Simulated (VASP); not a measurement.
# SBr: vacancies and antisites compared, part 20 of 23

Wanted: a map of the native defects of SBr, all in one supercell and at one level. The start is a cell from a database of measured crystal structures.

VASP 6.6.1, plane waves and PAW; the level of theory is named at each step.

So far, formation energy of the neutral defect (eV): step 13 (energies of this defect, 31 atoms, defect vacancy, element Br) 1.03; step 20 (this defect's formation energies, 31 atoms, defect vacancy, element S) 0.573; step 26 (energies of this defect, 32 atoms, defect substitution, element S) 0.859.

### Step 30. Relaxing the defect, 32 atoms, defect S on the Br site

This step: PBEsol; plane waves and PAW (S, Br) (VASP 6.6.1).

This cell carries charge -1, set by NELECT and balanced by a uniform background.

File INCAR:

```
SYSTEM = S17Br15
PREC = Normal
ENCUT = 300
EDIFF = 1E-05
NELM = 120
ISMEAR = 0
SIGMA = 0.05
LREAL = Auto
ALGO = Fast
GGA = PS
NELECT = 208
LORBIT = 11
LWAVE = True
LCHARG = .FALSE.
NCORE = 8
IBRION = 2
NSW = 50
ISIF = 2
EDIFFG = -0.03
POTIM = 0.4
MAXMIX = 40
ISYM = 0
```

File POSCAR:

```
S17Br15
1.0
   13.7953304268      0.0000000000      0.0000000000
    0.0000000000      6.5588455060      4.9647445428
    0.0000000000     -6.5588455060      4.9647445428
S Br
17 15
Direct
    0.6669086200      0.2204259700      0.2759994200
    0.5472707500      0.3500258500      0.4569842200
    0.5459795500      0.3470183800      0.9580529300
    0.5459795500      0.8470183800      0.4580529300
    0.5459795500      0.8470183800      0.9580529300
    0.4540204500      0.4580529300      0.3470183800
    0.4540204500      0.4580529300      0.8470183800
    0.4540204500      0.9580529300      0.3470183800
    0.4540204500      0.9580529300      0.8470183800
    0.9540204500      0.0970183800      0.2080529300
    0.9540204500      0.0970183800      0.7080529300
    0.9540204500      0.5970183800      0.2080529300
    0.9540204500      0.5970183800      0.7080529300
    0.0459795500      0.2080529300      0.0970183800
    0.0459795500      0.2080529300      0.5970183800
    0.0459795500      0.7080529300      0.0970183800
    0.0459795500      0.7080529300      0.5970183800
    0.6661571000      0.2175485900      0.7768801000
    0.6661571000      0.7175485900      0.2768801000
    0.6661571000      0.7175485900      0.7768801000
    0.3338429000      0.2768801000      0.2175485900
    0.3338429000      0.2768801000      0.7175485900
    0.3338429000      0.7768801000      0.2175485900
    0.3338429000      0.7768801000      0.7175485900
    0.8338429000      0.4675485900      0.0268801000
    0.8338429000      0.4675485900      0.5268801000
    0.8338429000      0.9675485900      0.0268801000
    0.8338429000      0.9675485900      0.5268801000
    0.1661571000      0.0268801000      0.4675485900
    0.1661571000      0.0268801000      0.9675485900
    0.1661571000      0.5268801000      0.4675485900
    0.1661571000      0.5268801000      0.9675485900
```

File KPOINTS:

```
Automatic mesh
0
Gamma
1 2 2
0 0 0
```

The projector-augmented-wave data sets are S and Br (PBE family, release 64).

The run is started by

```sh
mpirun -np 8 vasp_std
```

Log:

```text
[... set-up lines as in an earlier step ...]
 entering main loop
       N       E                     dE             d eps       ncg     rms          rms(c)
DAV:   1     0.115028046650E+04    0.11503E+04   -0.65221E+04   992   0.924E+02
DAV:   2     0.550157897932E+01   -0.11448E+04   -0.11104E+04  1288   0.216E+02
DAV:   3    -0.996237608489E+02   -0.10513E+03   -0.10306E+03  1120   0.741E+01
DAV:   4    -0.102437226363E+03   -0.28135E+01   -0.27820E+01  1248   0.129E+01
DAV:   5    -0.102509917567E+03   -0.72691E-01   -0.72582E-01  1336   0.200E+00BRMIX: very serious problems
 the old and the new charge density differ
 old charge density:   207.00000 new  208.00008
    0.517E+01
RMM:   6    -0.100134526765E+03    0.23754E+01   -0.27928E+00   992   0.295E+00    0.309E+01
RMM:   7    -0.996649770186E+02    0.46955E+00   -0.29114E+00  1000   0.365E+00    0.226E+00
RMM:   8    -0.996534770275E+02    0.11500E-01   -0.33099E-01  1020   0.163E+00    0.995E-01
RMM:   9    -0.996411575700E+02    0.12319E-01   -0.83483E-02  1011   0.730E-01    0.301E-01
RMM:  10    -0.996430585377E+02   -0.19010E-02   -0.26267E-02  1194   0.302E-01    0.217E-01
RMM:  11    -0.996430803803E+02   -0.21843E-04   -0.30255E-03  1052   0.115E-01    0.103E-01
RMM:  12    -0.996430929758E+02   -0.12596E-04   -0.12572E-03  1100   0.613E-02    0.450E-02
RMM:  13    -0.996431019154E+02   -0.89396E-05   -0.30520E-04  1089   0.295E-02    0.196E-02
RMM:  14    -0.996431077286E+02   -0.58131E-05   -0.63809E-05   686   0.137E-02
   1 F= -.99643108E+02 E0= -.99643108E+02  d E =-.996431E+02
[... from here on, the cycles between the ionic steps are left out ...]
   3 F= -.10007568E+03 E0= -.10007568E+03  d E =-.432570E+00
   6 F= -.10011812E+03 E0= -.10011812E+03  d E =-.405736E-01
  10 F= -.10017707E+03 E0= -.10017707E+03  d E =-.384056E-01
  14 F= -.10026075E+03 E0= -.10026075E+03  d E =-.392903E-01
  18 F= -.10028516E+03 E0= -.10028516E+03  d E =-.170621E-01
  22 F= -.10031398E+03 E0= -.10031398E+03  d E =-.104016E-01
  26 F= -.10031963E+03 E0= -.10031963E+03  d E =-.558645E-02
  30 F= -.10033204E+03 E0= -.10033204E+03  d E =-.298384E-02
  34 F= -.10034350E+03 E0= -.10034350E+03  d E =-.221359E-02
  38 F= -.10034733E+03 E0= -.10034733E+03  d E =-.227383E-02
  42 F= -.10034940E+03 E0= -.10034940E+03  d E =-.202962E-02
  46 F= -.10035079E+03 E0= -.10035079E+03  d E =-.123765E-02
  49 F= -.10035240E+03 E0= -.10035240E+03  d E =-.160366E-02
  50 F= -.10035307E+03 E0= -.10035307E+03  d E =-.674886E-03
 trial-energy change:   -0.000675  1 .order   -0.000815   -0.001137   -0.000494
 step:   2.2633(harm=  2.2633)  dis= 0.00859  next Energy=  -100.353403 (dE=-0.100E-02)
 writing wavefunctions
```

Run time: 3 min. Hardware: 8 MPI ranks of Intel Xeon 6975P-C (Granite Rapids), shared host; peak memory 1.1 GiB.

Parts of OUTCAR (step 30):

```text
 ion  position               nearest neighbor table
   1  0.667  0.220  0.276-   2 2.28
   2  0.547  0.350  0.457-   6 1.92   1 2.28
   3  0.546  0.347  0.958-   7 1.93  18 2.29
   4  0.546  0.847  0.458-   8 1.93  19 2.29
   5  0.546  0.847  0.958-   9 1.93  20 2.29
   6  0.454  0.458  0.347-   2 1.92  21 2.29
   7  0.454  0.458  0.847-   3 1.93  22 2.29
   8  0.454  0.958  0.347-   4 1.93  23 2.29
   9  0.454  0.958  0.847-   5 1.93  24 2.29
  10  0.954  0.097  0.208-  14 1.93  27 2.29
  11  0.954  0.097  0.708-  15 1.93  28 2.29
  12  0.954  0.597  0.208-  16 1.93  25 2.29
  13  0.954  0.597  0.708-  17 1.93  26 2.29
  14  0.046  0.208  0.097-  10 1.93  30 2.29
  15  0.046  0.208  0.597-  11 1.93  29 2.29
[...]
31  0.166  0.527  0.468-  17 2.29
  32  0.166  0.527  0.968-  16 2.29

 k-point     1 :       0.0000    0.0000    0.0000
  band No.  band energies     occupation
    ...
    100       0.7835      2.00000
    101       0.8337      2.00000
    102       1.0542      2.00000
    103       1.3229      2.00000
    104       1.7061      2.00000
    105       2.7207      0.00000
    106       2.8260      0.00000
    107       2.8652      0.00000
    108       2.9920      0.00000
    109       3.0729      0.00000
    ...

  Total        6.2209861      5.9329368      5.6851873     -0.1303229      0.0093407     -0.3986950
  in kB       11.0938784     10.5802004     10.1383890     -0.2324047      0.0166573     -0.7109924
  external PRESSURE =      10.6041559 kB  Pullay stress =       0.0000000 kB

 POSITION                                       TOTAL-FORCE (eV/Angst)
 -----------------------------------------------------------------------------------
      9.26820     -0.32018      2.78274         0.018538      0.007402     -0.016811
      7.67261     -0.79785      3.90859        -0.009252     -0.019793     -0.010928
      7.55052     -4.16537      6.59563         0.008214     -0.015570      0.009528
      7.57305      2.67014      6.57675        -0.001777     -0.000198      0.010373
      7.57947     -0.71619      8.99954         0.006334      0.004550      0.009607
      6.32610      0.66153      4.08776         0.025719      0.007731      0.025118
      6.31160     -2.68395      6.59809        -0.000691     -0.004591     -0.007887
      6.31164      4.13520      6.57750        -0.010024     -0.001047      0.005788
      6.30995      0.73859      9.00821        -0.006268     -0.002114     -0.005469
     13.15067     -0.72218      1.42257         0.001251      0.005960     -0.001605
     13.13438     -3.95307      4.01083        -0.002366      0.012548      0.015404
     13.16248      2.47842      4.02289        -0.008980      0.005051     -0.002720
     13.03254     -0.70246      6.21575         0.005945     -0.010143      0.019774
      0.60884      0.74844      1.43015         0.011862     -0.003924     -0.009548
[...]
-----------------------------------------------------------------------------------
    total drift:                                0.016093      0.021066     -0.011102

  FREE ENERGIE OF THE ION-ELECTRON SYSTEM (eV)
  ---------------------------------------------------
  free  energy   TOTEN  =      -100.3530729952 eV

  energy  without entropy=     -100.3530729952  energy(sigma->0) =     -100.35307300

[... 4 parts as in an earlier step ...]

[... 9 further parts left out ...]
[key lines of the parts left out:]
E-fermi :   2.0223
```

Relaxation path (22 of 50):

| step | energy less that of the first step (eV) | largest force (eV/Å) |
| --- | --- | --- |
| 1 | 0.0000 | 2.4303 |
| 3 | -0.4326 | 0.8503 |
| 6 | -0.4750 | 0.4642 |
| 8 | -0.4956 | 0.5383 |
| 10 | -0.5340 | 0.4200 |
| 13 | -0.5909 | 0.4793 |
| 15 | -0.6074 | 0.6721 |
| 17 | -0.6375 | 0.2094 |
| 20 | -0.6605 | 0.3077 |
| 22 | -0.6709 | 0.1716 |
| 24 | -0.6751 | 0.1259 |
| 27 | -0.6789 | 0.2548 |
| 29 | -0.6859 | 0.1613 |
| 31 | -0.6935 | 0.1728 |
| 34 | -0.7004 | 0.1031 |
| 36 | -0.7039 | 0.0550 |
| 38 | -0.7042 | 0.1239 |
| 41 | -0.7059 | 0.0650 |
| 43 | -0.7065 | 0.0901 |
| 45 | -0.7076 | 0.0563 |
| 48 | -0.7093 | 0.0720 |
| 50 | -0.7100 | 0.0478 |

The atoms that moved most (Å):

| atom | dx | dy | dz | length |
| --- | --- | --- | --- | --- |
| Br26 | -0.286 | 0.042 | -0.349 | 0.453 |
| S1 | 0.068 | 0.044 | 0.318 | 0.328 |
| S13 | -0.128 | 0.026 | -0.264 | 0.294 |
| S17 | -0.090 | 0.010 | -0.196 | 0.215 |
| S3 | 0.019 | -0.158 | 0.116 | 0.197 |
| S7 | 0.048 | -0.133 | 0.119 | 0.185 |
| S2 | 0.123 | -0.096 | -0.098 | 0.184 |
| S8 | 0.048 | 0.128 | 0.098 | 0.168 |

Final coordinates:

```cif
data_structure
_symmetry_space_group_name_H-M 'P 1'
_symmetry_Int_Tables_number 1
_cell_length_a 13.7953
_cell_length_b 8.2260
_cell_length_c 8.2260
_cell_angle_alpha 105.752
_cell_angle_beta 90.000
_cell_angle_gamma 90.000
_cell_volume 898.43
loop_
_atom_site_label
_atom_site_type_symbol
_atom_site_fract_x
_atom_site_fract_y
_atom_site_fract_z
_atom_site_occupancy
S1 S 0.67184 0.25584 0.30466 1
S2 S 0.55617 0.33281 0.45446 1
S3 S 0.54732 0.34671 0.98178 1
S4 S 0.54896 0.86590 0.45879 1
S5 S 0.54942 0.85175 0.96094 1
S6 S 0.45857 0.46211 0.36125 1
S7 S 0.45752 0.45989 0.86910 1
S8 S 0.45752 0.97766 0.34718 1
S9 S 0.45740 0.96352 0.85091 1
S10 S 0.95327 0.08821 0.19832 1
S11 S 0.95209 0.10258 0.70529 1
S12 S 0.95413 0.59408 0.21621 1
S13 S 0.94471 0.57244 0.67954 1
S14 S 0.04413 0.20109 0.08697 1
S15 S 0.04174 0.21657 0.59261 1
S16 S 0.04407 0.70649 0.10266 1
S17 S 0.03949 0.68913 0.57653 1
Br18 Br 0.66715 0.21781 0.79612 1
Br19 Br 0.66678 0.72786 0.27794 1
Br20 Br 0.66537 0.71275 0.77465 1
Br21 Br 0.33755 0.28243 0.21529 1
Br22 Br 0.33788 0.28191 0.72852 1
Br23 Br 0.33589 0.79258 0.22216 1
Br24 Br 0.33639 0.78275 0.72313 1
Br25 Br 0.83216 0.46441 0.03271 1
Br26 Br 0.81309 0.43562 0.48850 1
Br27 Br 0.83664 0.95152 0.01573 1
Br28 Br 0.83369 0.96500 0.52448 1
Br29 Br 0.16501 0.03599 0.46708 1
Br30 Br 0.16483 0.02117 0.95608 1
Br31 Br 0.16674 0.51529 0.45699 1
Br32 Br 0.16453 0.52800 0.96747 1
```

The run used up its steps with a largest force of 0.05 eV/Å at its last finished step, so it is continued.

### Step 31. Going on with the relaxation, 32 atoms, charge -1, defect S on the Br site

This cell carries charge -1, set by NELECT and balanced by a uniform background.

Edit INCAR of step 30 so:

```diff
@@ -15,3 +15,3 @@
 NCORE = 8
-IBRION = 2
+IBRION = 1
 NSW = 50
@@ -19,3 +19,3 @@
 EDIFFG = -0.03
-POTIM = 0.4
+POTIM = 0.3
 MAXMIX = 40
```

File POSCAR:

```
S17Br15
1.0
   13.7953304268      0.0000000000      0.0000000000
    0.0000000000      6.5588455060      4.9647445428
    0.0000000000     -6.5588455060      4.9647445428
S Br
17 15
Direct
    0.6718360582      0.2558419248      0.3046588925
    0.5561744819      0.3328113841      0.4544567934
    0.5473245118      0.3467077501      0.9817848729
    0.5489573288      0.8658980730      0.4587931187
    0.5494231006      0.8517480145      0.9609422950
    0.4585680295      0.4621087543      0.3612482325
    0.4575169633      0.4598884128      0.8690997543
    0.4575199770      0.9776589099      0.3471820047
    0.4573971863      0.9635234396      0.8509132663
    0.9532699481      0.0882135930      0.1983214821
    0.9520890386      0.1025774664      0.7052853424
    0.9541260356      0.5940831415      0.2162084739
    0.9447066143      0.5724377907      0.6795396682
    0.0441337810      0.2010868121      0.0869747729
    0.0417363186      0.2165700491      0.5926097677
    0.0440746240      0.7064867490      0.1026649928
    0.0394871484      0.6891317668      0.5765317732
    0.6671493521      0.2178127044      0.7961166685
    0.6667838252      0.7278623275      0.2779388214
    0.6653652620      0.7127505086      0.7746481406
    0.3375513229      0.2824267376      0.2152912233
    0.3378844498      0.2819148799      0.7285219471
    0.3358852097      0.7925808777      0.2221575047
    0.3363859210      0.7827538588      0.7231300629
    0.8321584524      0.4644124702      0.0327100247
    0.8130944471      0.4356229438      0.4884964213
    0.8366435869      0.9515237840      0.0157263204
    0.8336879143      0.9649981047      0.5244841469
    0.1650143308      0.0359947435      0.4670769837
    0.1648278725      0.0211687414      0.9560831551
    0.1667365907      0.5152882309      0.4569851030
    0.1645330369      0.5279999052      0.9674685828
```

KPOINTS is that of step 30.

The run is started by

```sh
mpirun -np 8 vasp_std
```

Log:

```text
[... set-up lines as in an earlier step ...]
 entering main loop
       N       E                     dE             d eps       ncg     rms          rms(c)
DAV:   1     0.115150132744E+04    0.11515E+04   -0.65201E+04   992   0.924E+02
DAV:   2     0.526163369084E+01   -0.11462E+04   -0.11122E+04  1296   0.216E+02
DAV:   3    -0.997981685447E+02   -0.10506E+03   -0.10301E+03  1112   0.741E+01
DAV:   4    -0.102624225598E+03   -0.28261E+01   -0.27932E+01  1244   0.129E+01
DAV:   5    -0.102704011979E+03   -0.79786E-01   -0.79660E-01  1360   0.206E+00BRMIX: very serious problems
 the old and the new charge density differ
 old charge density:   207.00000 new  208.00000
    0.517E+01
RMM:   6    -0.100807932479E+03    0.18961E+01   -0.20246E+00   992   0.277E+00    0.307E+01
RMM:   7    -0.100378160136E+03    0.42977E+00   -0.26692E+00   996   0.357E+00    0.175E+00
RMM:   8    -0.100361269993E+03    0.16890E-01   -0.29751E-01  1011   0.159E+00    0.901E-01
RMM:   9    -0.100351454600E+03    0.98154E-02   -0.75765E-02  1037   0.693E-01    0.296E-01
[...]
N       E                     dE             d eps       ncg     rms          rms(c)
DAV:   1    -0.100353272892E+03   -0.20984E-03   -0.10702E-02  1116   0.223E-01    0.911E-02
RMM:   2    -0.100353317564E+03   -0.44672E-04   -0.65553E-04   992   0.607E-02    0.241E-02
RMM:   3    -0.100353328298E+03   -0.10734E-04   -0.12351E-04   975   0.266E-02    0.141E-02
RMM:   4    -0.100353328202E+03    0.96155E-07   -0.15650E-05   592   0.103E-02
   2 F= -.10035333E+03 E0= -.10035333E+03  d E =-.259239E-03
 BRION: g(F)=  0.150E-03 g(S)=  0.000E+00 retain N=  1 mean eig= 1.83
 eig:   1.832
[...]
N       E                     dE             d eps       ncg     rms          rms(c)
DAV:   1    -0.100353482129E+03   -0.15383E-03   -0.18311E-02  1068   0.292E-01    0.100E-01
RMM:   2    -0.100353551841E+03   -0.69712E-04   -0.95714E-04   992   0.741E-02    0.203E-02
RMM:   3    -0.100353570000E+03   -0.18159E-04   -0.18692E-04  1060   0.321E-02    0.124E-02
RMM:   4    -0.100353571604E+03   -0.16037E-05   -0.24718E-05   631   0.124E-02
   3 F= -.10035357E+03 E0= -.10035357E+03  d E =-.243402E-03
 BRION: g(F)=  0.702E-04 g(S)=  0.000E+00 retain N=  2 mean eig= 3.43
 eig:   2.912  3.941
 reached required accuracy - stopping structural energy minimisation
 writing wavefunctions
```

Elapsed: 11 s, on 8 MPI ranks; peak memory 1.1 GiB.

OUTCAR, selected parts (step 31):

```text
  Total        6.1449480      5.9059599      5.6492195     -0.1367985      0.0391673     -0.4123352
  in kB       10.9582797     10.5320924     10.0742476     -0.2439526      0.0698469     -0.7353170
  external PRESSURE =      10.5215399 kB  Pullay stress =       0.0000000 kB

 POSITION                                       TOTAL-FORCE (eV/Angst)
 -----------------------------------------------------------------------------------
      9.26912     -0.31982      2.78184         0.001795      0.002348     -0.006891
      7.67237     -0.79862      3.90749         0.002843     -0.002777     -0.011968
      7.55089     -4.16627      6.59625         0.002701     -0.007600      0.004720
      7.57291      2.67016      6.57736         0.001466      0.001745      0.002794
      7.57993     -0.71584      9.00014         0.005094      0.004990      0.002461
      6.32796      0.66187      4.08926         0.008271     -0.002611      0.001716
      6.31173     -2.68442      6.59755         0.004333     -0.004826     -0.000369
      6.31097      4.13504      6.57789        -0.002549     -0.001868      0.005161
      6.30958      0.73839      9.00796         0.001076     -0.001277      0.001039
     13.15065     -0.72179      1.42244        -0.002118      0.003640     -0.004412
     13.13417     -3.95223      4.01170        -0.002539      0.012173      0.005001
     13.16210      2.47891      4.02274        -0.003129      0.001671      0.000065
     13.03305     -0.70300      6.21729         0.000718     -0.002108      0.007619
      0.60960      0.74821      1.42959         0.003481     -0.000543     -0.002871
[...]
-----------------------------------------------------------------------------------
    total drift:                                0.012107      0.026160     -0.018760

  FREE ENERGIE OF THE ION-ELECTRON SYSTEM (eV)
  ---------------------------------------------------
  free  energy   TOTEN  =      -100.3535716037 eV

  energy  without entropy=     -100.3535716037  energy(sigma->0) =     -100.35357160

[... 3 parts as in an earlier step ...]

[... 1 further part left out ...]
[key lines of the parts left out:]
E-fermi :   2.0519
```

The run ended after 3 ionic steps, 0.001 eV below its first step, once the forces on the free atoms met EDIFFG = -0.03.

The 1 first neighbours (S) lie 2.29 Å from the site in the perfect crystal and 2.01 Å on average from the atom on it after the relaxation (-12.1 %).

(Part 20 of 23 ends here.)

[Lines on the potential files, build, host, timing and source positions are cut from VASP's logs without a mark.]

[Logs are printed without paths, hosts, clocks, repeated set-up lines and the standing remarks that a program may print on its own settings, such as how far it seeks lower states.]

[Hosts, paths, dates, database ids (printed as entryN), source tags and the programs' standing remarks are cut or masked in the printed files.]

[In band tables of VASP the shares of atoms and orbitals are scaled to a sum of 1 inside the atoms' spheres.]

[Runs that stopped without an error message from VASP are left out.]
